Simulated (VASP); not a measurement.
# Gap, carriers and strain in TlBr (Fm-3m), part 7 of 8

Aim: the gap of TlBr, the masses at its band edges and their response to strain. The start is a computed cell from the Materials Project.

VASP 6.6.1, plane waves and PAW; the level of theory is named at each step.

So far, least gap on mesh and path (eV): step 3 (bands on a dense mesh, LDA) 1.93; step 5 (bands with spin-orbit coupling, LDA, spin-orbit coupling) 1.75; step 8 (bands on the mesh of the strain series, LDA) 1.93; step 10 (bands of the strained cell, strain hydrostatic -0.5 %, LDA) 1.88; step 12 (bands of the strained cell, strain hydrostatic 0.5 %, LDA) 1.98.

## Step 13: Strained cell, atoms relaxed, strain along x -0.5 %

Level of this step: LDA; plane waves and PAW (Tl_d, Br) (VASP).

Input file INCAR:

```
SYSTEM = TlBr
PREC = Accurate
ENCUT = 400
EDIFF = 1E-06
NELM = 100
ISMEAR = 0
SIGMA = 0.02
LREAL = .FALSE.
ALGO = Normal
GGA = CA
NBANDS = 16
LORBIT = 11
LWAVE = .FALSE.
LCHARG = .FALSE.
KPAR = 4
IBRION = 2
NSW = 30
ISIF = 2
EDIFFG = -0.003
```

Input file POSCAR:

```
TlBr
1.0
    0.0000000000      3.3420420000      3.3420420000
    3.3253317900      0.0000000000      3.3420420000
    3.3253317900      3.3420420000      0.0000000000
Tl Br
1 1
Direct
    0.0000000000      0.0000000000      0.0000000000
    0.5000000000      0.5000000000      0.5000000000
```

Input file KPOINTS:

```
Automatic mesh
0
Gamma
8 8 8
0 0 0
```

PAW data sets: Tl_d and Br (LDA family, release 64).

Launch:

```console
> mpirun -np 4 vasp_std
```

The program printed:

```text
[... set-up lines as in an earlier step ...]
 entering main loop
       N       E                     dE             d eps       ncg     rms          rms(c)
DAV:   1     0.807068617061E+02    0.80707E+02   -0.83821E+03  1976   0.856E+02
DAV:   2    -0.350794231876E+01   -0.84215E+02   -0.82091E+02  2400   0.195E+02
DAV:   3    -0.665272106782E+01   -0.31448E+01   -0.31397E+01  2264   0.345E+01
DAV:   4    -0.667211025090E+01   -0.19389E-01   -0.19389E-01  2624   0.322E+00
[...]
DAV:  10    -0.645685326815E+01   -0.51089E-04   -0.11240E-04  2240   0.581E-02    0.980E-03
DAV:  11    -0.645685569927E+01   -0.24311E-05   -0.49182E-06  2672   0.112E-02    0.832E-03
DAV:  12    -0.645685570369E+01   -0.44290E-08   -0.12689E-06  1768   0.846E-03
   1 F= -.64568557E+01 E0= -.64568557E+01  d E =-.645686E+01
[...]
reached required accuracy - stopping structural energy minimisation
```

The job ended after 14 s (4 MPI ranks of AMD EPYC 7R43, shared host; peak memory 0.62 GiB; 52 s of CPU time).

Parts of OUTCAR (step 13):

```text
  Total       -1.0237843     -1.0871357     -1.0871357      0.0000000      0.0000000      0.0000000
  in kB      -22.0815861    -23.4479864    -23.4479864      0.0000000      0.0000000      0.0000000
  external PRESSURE =     -22.9925196 kB  Pullay stress =       0.0000000 kB

 POSITION                                       TOTAL-FORCE (eV/Angst)
 -----------------------------------------------------------------------------------
      0.00000      0.00000      0.00000        -0.000000     -0.000000      0.000000
      3.32533      3.34204      3.34204         0.000000      0.000000     -0.000000
 -----------------------------------------------------------------------------------
    total drift:                                0.000000     -0.000000     -0.000000

  FREE ENERGIE OF THE ION-ELECTRON SYSTEM (eV)
  ---------------------------------------------------
  free  energy   TOTEN  =        -6.4568557037 eV

  energy  without entropy=       -6.4568557037  energy(sigma->0) =       -6.45685570

[... 1 part as in an earlier step ...]

[... 3 further parts left out ...]
[key lines of the parts left out:]
E-fermi :   1.3312
```

The run keeps the 16 symmetry operations of its start, so it cannot find a distortion of lower symmetry.

The forces vanish from the start, and no atom moves.

## Step 14: Bands of the strained cell, strain along x -0.5 %

Edit INCAR of step 13 so:

```diff
@@ -10,3 +10,3 @@
 GGA = CA
-NBANDS = 16
+NBANDS = 22
 LORBIT = 11
@@ -15,5 +15,2 @@
 KPAR = 4
-IBRION = 2
-NSW = 30
 ISIF = 2
-EDIFFG = -0.003
```

POSCAR is that of step 13.

KPOINTS is that of step 13.

Input file KPOINTS_OPT:

```
Line mode
16
Line-mode
Reciprocal
  0.00000000   0.00000000   0.00000000 GAMMA
  0.50000000   0.00000000   0.50000000 X

  0.50000000   0.00000000   0.50000000 X
  0.75251888   0.25251888   0.50000000 Y

  0.75251888   0.25251888   0.50000000 Y
  0.75251888   0.37625944   0.37625944 S

  0.75251888   0.37625944   0.37625944 S
  0.00000000   0.00000000   0.00000000 GAMMA

  0.00000000   0.00000000   0.00000000 GAMMA
  0.00000000  -0.50000000  -0.50000000 Z

  0.00000000  -0.50000000  -0.50000000 Z
  0.24748112  -0.37625944  -0.37625944 S1

  0.24748112  -0.37625944  -0.37625944 S1
  0.50000000   0.00000000   0.00000000 N

  0.50000000   0.00000000   0.00000000 N
  0.50000000  -0.25000000   0.25000000 P

  0.50000000  -0.25000000   0.25000000 P
  0.24748112  -0.50000000  -0.25251888 Y1

  0.24748112  -0.50000000  -0.25251888 Y1
  0.00000000  -0.50000000  -0.50000000 Z

  0.50000000   0.00000000   0.50000000 X
  0.50000000  -0.25000000   0.25000000 P
```

Launch:

```console
> mpirun -np 4 vasp_std
```

The program printed:

```text
[... set-up lines as in an earlier step ...]
 entering main loop
       N       E                     dE             d eps       ncg     rms          rms(c)
DAV:   1     0.828750495994E+02    0.82875E+02   -0.80006E+03  2772   0.620E+02
DAV:   2    -0.315319759293E+01   -0.86028E+02   -0.83405E+02  3118   0.166E+02
DAV:   3    -0.664703641778E+01   -0.34938E+01   -0.34790E+01  3172   0.280E+01
DAV:   4    -0.667199904448E+01   -0.24963E-01   -0.24960E-01  2908   0.282E+00
[...]
DAV:  10    -0.645685430776E+01   -0.52467E-04   -0.16997E-04  3112   0.521E-02    0.920E-03
DAV:  11    -0.645685547125E+01   -0.11635E-05   -0.47019E-06  3072   0.896E-03    0.928E-03
DAV:  12    -0.645685574467E+01   -0.27342E-06   -0.75800E-07  2578   0.400E-03
   1 F= -.64568557E+01 E0= -.64568557E+01  d E =-.116514E-22
 Start KPOINTS_OPT (optional k-point list driver)
k-point batch [1-59\176]
       N       E                     dE             ncg
DAV:   1    -0.216756114907E+04   -0.28817E+05     2756
DAV:   2    -0.713150319603E+04   -0.49639E+04     3154
DAV:   3    -0.732670608358E+04   -0.19520E+03     3242
DAV:   4    -0.732813056706E+04   -0.14245E+01     2926
DAV:   5    -0.732814946536E+04   -0.18898E-01     3334
DAV:   6    -0.732814988915E+04   -0.42380E-03     2980
DAV:   7    -0.732814990133E+04   -0.12179E-04     3296
DAV:   8    -0.732814990168E+04   -0.34736E-06     2158
[...]
k-point batch [119-176\176]
       N       E                     dE             ncg
DAV:   1    -0.172548015768E+04   -0.34087E+05     2704
DAV:   2    -0.651099611725E+04   -0.47855E+04     3118
DAV:   3    -0.668418310907E+04   -0.17319E+03     3250
DAV:   4    -0.668538810205E+04   -0.12050E+01     2892
DAV:   5    -0.668540392540E+04   -0.15823E-01     3344
DAV:   6    -0.668540426677E+04   -0.34137E-03     2976
DAV:   7    -0.668540427638E+04   -0.96027E-05     3278
DAV:   8    -0.668540427668E+04   -0.30534E-06     2230
```

The job ended after 45 s (4 MPI ranks; peak memory 0.81 GiB; 2.9 min of CPU time).

From OUTCAR (step 14):

```text
  Total       -1.0240173     -1.0873855     -1.0873855      0.0000000      0.0000000      0.0000000
  in kB      -22.0866117    -23.4533745    -23.4533745      0.0000000      0.0000000      0.0000000
  external PRESSURE =     -22.9977869 kB  Pullay stress =       0.0000000 kB

  FREE ENERGIE OF THE ION-ELECTRON SYSTEM (eV)
  ---------------------------------------------------
  free  energy   TOTEN  =        -6.4568557447 eV

  energy  without entropy=       -6.4568557447  energy(sigma->0) =       -6.45685574

[... 2 parts as in an earlier step ...]

[... 2 further parts left out ...]
[key lines of the parts left out:]
E-fermi :   1.3048
```

The run ends at a pressure of -2.30 GPa.

## Step 15: Strained cell, atoms relaxed, strain along x 0.5 %

Edit INCAR of step 14 so:

```diff
@@ -10,3 +10,3 @@
 GGA = CA
-NBANDS = 22
+NBANDS = 16
 LORBIT = 11
@@ -15,2 +15,5 @@
 KPAR = 4
+IBRION = 2
+NSW = 30
 ISIF = 2
+EDIFFG = -0.003
```

Input file POSCAR:

```
TlBr
1.0
    0.0000000000      3.3420420000      3.3420420000
    3.3587522100      0.0000000000      3.3420420000
    3.3587522100      3.3420420000      0.0000000000
Tl Br
1 1
Direct
    0.0000000000      0.0000000000      0.0000000000
    0.5000000000      0.5000000000      0.5000000000
```

KPOINTS is that of step 14.

Launch:

```console
> mpirun -np 4 vasp_std
```

The program printed:

```text
[... set-up lines as in an earlier step ...]
 entering main loop
       N       E                     dE             d eps       ncg     rms          rms(c)
DAV:   1     0.785113281295E+02    0.78511E+02   -0.84421E+03  2032   0.855E+02
DAV:   2    -0.355691712044E+01   -0.82068E+02   -0.80276E+02  2360   0.194E+02
DAV:   3    -0.664947536322E+01   -0.30926E+01   -0.30876E+01  2280   0.341E+01
DAV:   4    -0.666760338479E+01   -0.18128E-01   -0.18127E-01  2608   0.313E+00
[...]
DAV:  10    -0.644614731792E+01   -0.52754E-04   -0.11662E-04  2272   0.590E-02    0.950E-03
DAV:  11    -0.644614965190E+01   -0.23340E-05   -0.36823E-06  2632   0.109E-02    0.830E-03
DAV:  12    -0.644614963587E+01    0.16033E-07   -0.11970E-06  1808   0.813E-03
   1 F= -.64461496E+01 E0= -.64461496E+01  d E =-.644615E+01
[...]
reached required accuracy - stopping structural energy minimisation
```

Elapsed: 13 s, on 4 MPI ranks; peak memory 0.6 GiB.

From OUTCAR (step 15):

```text
  Total       -1.1794991     -1.1221412     -1.1221412      0.0000000      0.0000000     -0.0000000
  in kB      -25.1869987    -23.9621799    -23.9621799      0.0000000      0.0000000     -0.0000000
  external PRESSURE =     -24.3704528 kB  Pullay stress =       0.0000000 kB

 POSITION                                       TOTAL-FORCE (eV/Angst)
 -----------------------------------------------------------------------------------
      0.00000      0.00000      0.00000         0.000000      0.000000     -0.000000
      3.35875      3.34204      3.34204        -0.000000     -0.000000      0.000000
 -----------------------------------------------------------------------------------
    total drift:                                0.000000     -0.000000     -0.000000

  FREE ENERGIE OF THE ION-ELECTRON SYSTEM (eV)
  ---------------------------------------------------
  free  energy   TOTEN  =        -6.4461496359 eV

  energy  without entropy=       -6.4461496359  energy(sigma->0) =       -6.44614964

[... 2 parts as in an earlier step ...]

[... 2 further parts left out ...]
[key lines of the parts left out:]
E-fermi :   1.1764
```

The forces vanish from the start, and no atom moves.

## Step 16: Bands of the strained cell, strain along x 0.5 %

Edit INCAR of step 15 so:

```diff
@@ -10,3 +10,3 @@
 GGA = CA
-NBANDS = 16
+NBANDS = 22
 LORBIT = 11
@@ -15,5 +15,2 @@
 KPAR = 4
-IBRION = 2
-NSW = 30
 ISIF = 2
-EDIFFG = -0.003
```

POSCAR is that of step 15.

KPOINTS is that of step 15.

Input file KPOINTS_OPT:

```
Line mode
16
Line-mode
Reciprocal
  0.00000000   0.00000000   0.00000000 GAMMA
  0.50000000   0.00000000   0.50000000 X

  0.50000000   0.00000000   0.50000000 X
  0.25248137  -0.24751863   0.50000000 Y

  0.25248137  -0.24751863   0.50000000 Y
  0.00000000  -0.37375931   0.37375931 S

  0.00000000  -0.37375931   0.37375931 S
  0.00000000   0.00000000   0.00000000 GAMMA

  0.00000000   0.00000000   0.00000000 GAMMA
  0.00000000   0.50000000   0.50000000 Z

  0.00000000   0.50000000   0.50000000 Z
  0.00000000   0.37375931   0.62624069 S1

  0.00000000   0.37375931   0.62624069 S1
  0.00000000   0.00000000   0.50000000 N

  0.00000000   0.00000000   0.50000000 N
  0.50000000   0.25000000   0.75000000 P

  0.50000000   0.25000000   0.75000000 P
  0.25248137   0.50000000   0.75248137 Y1

  0.25248137   0.50000000   0.75248137 Y1
  0.00000000   0.50000000   0.50000000 Z

  0.50000000   0.00000000   0.50000000 X
  0.50000000   0.25000000   0.75000000 P
```

Launch:

```console
> mpirun -np 4 vasp_std
```

The program printed:

```text
[... set-up lines as in an earlier step ...]
 entering main loop
       N       E                     dE             d eps       ncg     rms          rms(c)
DAV:   1     0.836190459949E+02    0.83619E+02   -0.79880E+03  2708   0.623E+02
DAV:   2    -0.316227911239E+01   -0.86781E+02   -0.83805E+02  3120   0.165E+02
DAV:   3    -0.664274500001E+01   -0.34805E+01   -0.34660E+01  3192   0.279E+01
DAV:   4    -0.666749815160E+01   -0.24753E-01   -0.24751E-01  2908   0.280E+00
[...]
DAV:  10    -0.644614827769E+01   -0.53411E-04   -0.17999E-04  3100   0.536E-02    0.102E-02
DAV:  11    -0.644614940699E+01   -0.11293E-05   -0.45641E-06  3102   0.916E-03    0.977E-03
DAV:  12    -0.644614967541E+01   -0.26842E-06   -0.71344E-07  2448   0.392E-03
   1 F= -.64461497E+01 E0= -.64461497E+01  d E =-.216683E-26
 Start KPOINTS_OPT (optional k-point list driver)
k-point batch [1-59\176]
       N       E                     dE             ncg
DAV:   1    -0.219616706795E+04   -0.28430E+05     2740
DAV:   2    -0.720728303516E+04   -0.50111E+04     3156
DAV:   3    -0.740369602963E+04   -0.19641E+03     3226
DAV:   4    -0.740512655048E+04   -0.14305E+01     2928
DAV:   5    -0.740514516169E+04   -0.18611E-01     3310
DAV:   6    -0.740514558558E+04   -0.42389E-03     3004
DAV:   7    -0.740514559768E+04   -0.12094E-04     3260
DAV:   8    -0.740514559803E+04   -0.35019E-06     2192
[...]
k-point batch [119-176\176]
       N       E                     dE             ncg
DAV:   1    -0.192366676574E+04   -0.34090E+05     2696
DAV:   2    -0.671754934282E+04   -0.47939E+04     3124
DAV:   3    -0.689906220155E+04   -0.18151E+03     3256
DAV:   4    -0.690038566340E+04   -0.13235E+01     2824
DAV:   5    -0.690040302404E+04   -0.17361E-01     3278
DAV:   6    -0.690040341119E+04   -0.38715E-03     2932
DAV:   7    -0.690040342212E+04   -0.10930E-04     3376
DAV:   8    -0.690040342242E+04   -0.29900E-06     2204
```

Wall time 45 s (4 MPI ranks); peak memory 0.79 GiB; 3 min of CPU time.

From OUTCAR (step 16):

```text
  Total       -1.1796591     -1.1223220     -1.1223220     -0.0000000      0.0000000      0.0000000
  in kB      -25.1904158    -23.9660408    -23.9660408     -0.0000000      0.0000000      0.0000000
  external PRESSURE =     -24.3741658 kB  Pullay stress =       0.0000000 kB

 POSITION                                       TOTAL-FORCE (eV/Angst)
 -----------------------------------------------------------------------------------
      0.00000      0.00000      0.00000         0.000000     -0.000000      0.000000
      3.35875      3.34204      3.34204        -0.000000      0.000000     -0.000000
 -----------------------------------------------------------------------------------
    total drift:                                0.000000     -0.000000     -0.000000

  FREE ENERGIE OF THE ION-ELECTRON SYSTEM (eV)
  ---------------------------------------------------
  free  energy   TOTEN  =        -6.4461496754 eV

  energy  without entropy=       -6.4461496754  energy(sigma->0) =       -6.44614968

[... 2 parts as in an earlier step ...]

[... 1 further part left out ...]
[key lines of the parts left out:]
E-fermi :   1.2167
```

The run ends at a pressure of -2.44 GPa.

## Step 17: Deformation of the gap

This step: gap under strain, LDA; plane waves and PAW (VASP 6.6.1).

The slopes are differences of the gaps above.

This step runs nothing: it gathers the runs above.

Linear strain along the axis, or along all three, without spin-orbit coupling; gaps are the least on mesh and path; a direction without two finished runs is left out; the two slopes differ by curvature, or where strain splits an edge or moves it to another point. Gap under strain:

| strain | gap at -0.5 % (eV) | gap unstrained (eV) | gap at +0.5 % (eV) | slope under compression (eV per unit strain) | slope under tension (eV per unit strain) |
| --- | --- | --- | --- | --- | --- |
| hydrostatic | 1.878 | 1.93 | 1.979 | 10.36 | 9.9 |
| along x | 1.912 | 1.93 | 1.946 | 3.48 | 3.28 |

## Step 18: Orbitals for bands with HSE06

This step: PBE; plane waves and PAW (Tl_d, Br) (VASP 6.6.1).

The hybrid starts from PBE orbitals, which saves many expensive cycles.

Input file INCAR:

```
SYSTEM = TlBr
PREC = Accurate
ENCUT = 400
EDIFF = 1E-05
NELM = 100
ISMEAR = 0
SIGMA = 0.02
LREAL = .FALSE.
ALGO = Normal
GGA = PE
NBANDS = 16
LORBIT = 11
LWAVE = .TRUE.
LCHARG = .FALSE.
KPAR = 4
```

Input file POSCAR:

```
TlBr
1.0
    0.0000000000      3.3420420000      3.3420420000
    3.3420420000      0.0000000000      3.3420420000
    3.3420420000      3.3420420000      0.0000000000
Tl Br
1 1
Direct
    0.0000000000      0.0000000000      0.0000000000
    0.5000000000      0.5000000000      0.5000000000
```

Input file KPOINTS:

```
Automatic mesh
0
Gamma
4 4 4
0 0 0
```

Launch:

```console
> mpirun -np 4 vasp_std
```

The program printed:

```text
[banner, memory and clock lines left out]
running    4 mpi-ranks, on    1 nodes
 distrk:  each k-point on    1 cores,    4 groups
 distr:  one band on    1 cores,    1 groups

 POSCAR found type information on POSCAR TlBr
 POSCAR found :  2 types and       2 ions
|                                                                             |
|               ----> ADVICE to this user running VASP <----                  |
|                                                                             |
|     You enforced a specific xc type in the INCAR file but a different       |
|     [... a line on the potential file left out ...]
|     I HOPE YOU KNOW WHAT YOU ARE DOING!                                     |
|                                                                             |

 LDA part: xc-table for (Slater+PW92), standard interpolation
 POSCAR, INCAR and KPOINTS ok, starting setup
 FFT: planning ... GRIDC
 FFT: planning ... GRID_SOFT
 FFT: planning ... GRID
 WAVECAR not read
 entering main loop
       N       E                     dE             d eps       ncg     rms          rms(c)
DAV:   1     0.712635027094E+02    0.71264E+02   -0.87997E+03   272   0.862E+02
DAV:   2    -0.325126955390E+01   -0.74515E+02   -0.73052E+02   312   0.181E+02
DAV:   3    -0.583497365107E+01   -0.25837E+01   -0.25803E+01   312   0.311E+01
DAV:   4    -0.585072117129E+01   -0.15748E-01   -0.15747E-01   360   0.288E+00
DAV:   5    -0.585091219023E+01   -0.19102E-03   -0.19102E-03   280   0.289E-01    0.323E+00
DAV:   6    -0.562779932469E+01    0.22311E+00   -0.41423E-01   264   0.260E+00    0.195E+00
DAV:   7    -0.560994572044E+01    0.17854E-01   -0.14669E-01   296   0.167E+00    0.857E-01
DAV:   8    -0.561425320811E+01   -0.43075E-02   -0.18757E-02   280   0.809E-01    0.149E-01
DAV:   9    -0.561427645706E+01   -0.23249E-04   -0.50636E-03   312   0.327E-01    0.698E-02
DAV:  10    -0.561432777167E+01   -0.51315E-04   -0.80673E-04   320   0.133E-01    0.197E-02
DAV:  11    -0.561436663235E+01   -0.38861E-04   -0.73867E-05   304   0.490E-02    0.111E-02
DAV:  12    -0.561437145222E+01   -0.48199E-05   -0.86566E-06   264   0.181E-02
   1 F= -.56143715E+01 E0= -.56143715E+01  d E =-.514172E-11
 writing wavefunctions
```

It took 4.4 s on 4 MPI ranks; peak memory 0.56 GiB; 15 s of CPU time.

OUTCAR, selected parts (step 18):

```text
   k-points           NKPTS =      8   k-points in BZ     NKDIM =      8   number of bands    NBANDS=     16

   NELECT =      20.0000    total number of electrons

 E-fermi :   1.5270

 k-point     1 :       0.0000    0.0000    0.0000
  band No.  band energies     occupation
    ...
      6      -8.6074      2.00000
      7      -2.7267      2.00000
      8      -0.1638      2.00000
      9      -0.1638      2.00000
     10      -0.1638      2.00000
     11       7.6232      0.00000
     12       7.6232      0.00000
     13       7.6232      0.00000
     14       9.5961      0.00000
     15       9.5961      0.00000
    ...

  Total        0.3054128      0.3054128      0.3054128      0.0000000      0.0000000      0.0000000
  in kB        6.5543866      6.5543866      6.5543866      0.0000000      0.0000000      0.0000000
  external PRESSURE =       6.5543866 kB  Pullay stress =       0.0000000 kB

 POSITION                                       TOTAL-FORCE (eV/Angst)
 -----------------------------------------------------------------------------------
      0.00000      0.00000      0.00000        -0.000000      0.000000     -0.000000
      3.34204      3.34204      3.34204         0.000000     -0.000000      0.000000
 -----------------------------------------------------------------------------------
    total drift:                                0.000000     -0.000000     -0.000000

  FREE ENERGIE OF THE ION-ELECTRON SYSTEM (eV)
  ---------------------------------------------------
  free  energy   TOTEN  =        -5.6143714522 eV

  energy  without entropy=       -5.6143714522  energy(sigma->0) =       -5.61437145

[... 6 parts as in an earlier step ...]

[... 10 further parts left out ...]
```

The PAW data sets were made with LDA, a small mismatch for this functional.

A gap read on the k-mesh alone can miss the band edges.

Numbers from this step:

```yaml
bands: 16
irreducible_k_points: 8
symmetry_operations: 48
free_energy_toten: -5.614 eV
fermi_energy: 1.527 eV
pressure: 0.6554 GPa
gap_on_the_k_mesh: 2.179 eV
least_direct_gap_on_the_k_mesh: 2.179 eV
```

At this level the gap is 2.18 eV on the k-mesh of the self-consistent run, which can miss the band edges.

(Continued in part 8 of 8.)

[Lines on the potential files, build, host, timing and source positions are cut from VASP's logs without a mark.]

[Logs are printed without paths, hosts, clocks, repeated set-up lines and the standing remarks that a program may print on its own settings, such as how far it seeks lower states.]

[Hosts, paths, dates, database ids (printed as entryN), source tags and the programs' standing remarks are cut or masked in the printed files.]

[In band tables of VASP the shares of atoms and orbitals are scaled to a sum of 1 inside the atoms' spheres.]

[Gaps and slopes under strain along one axis are those of the sampled path and mesh points; where strain splits equal valleys, another of them can be the edge.]
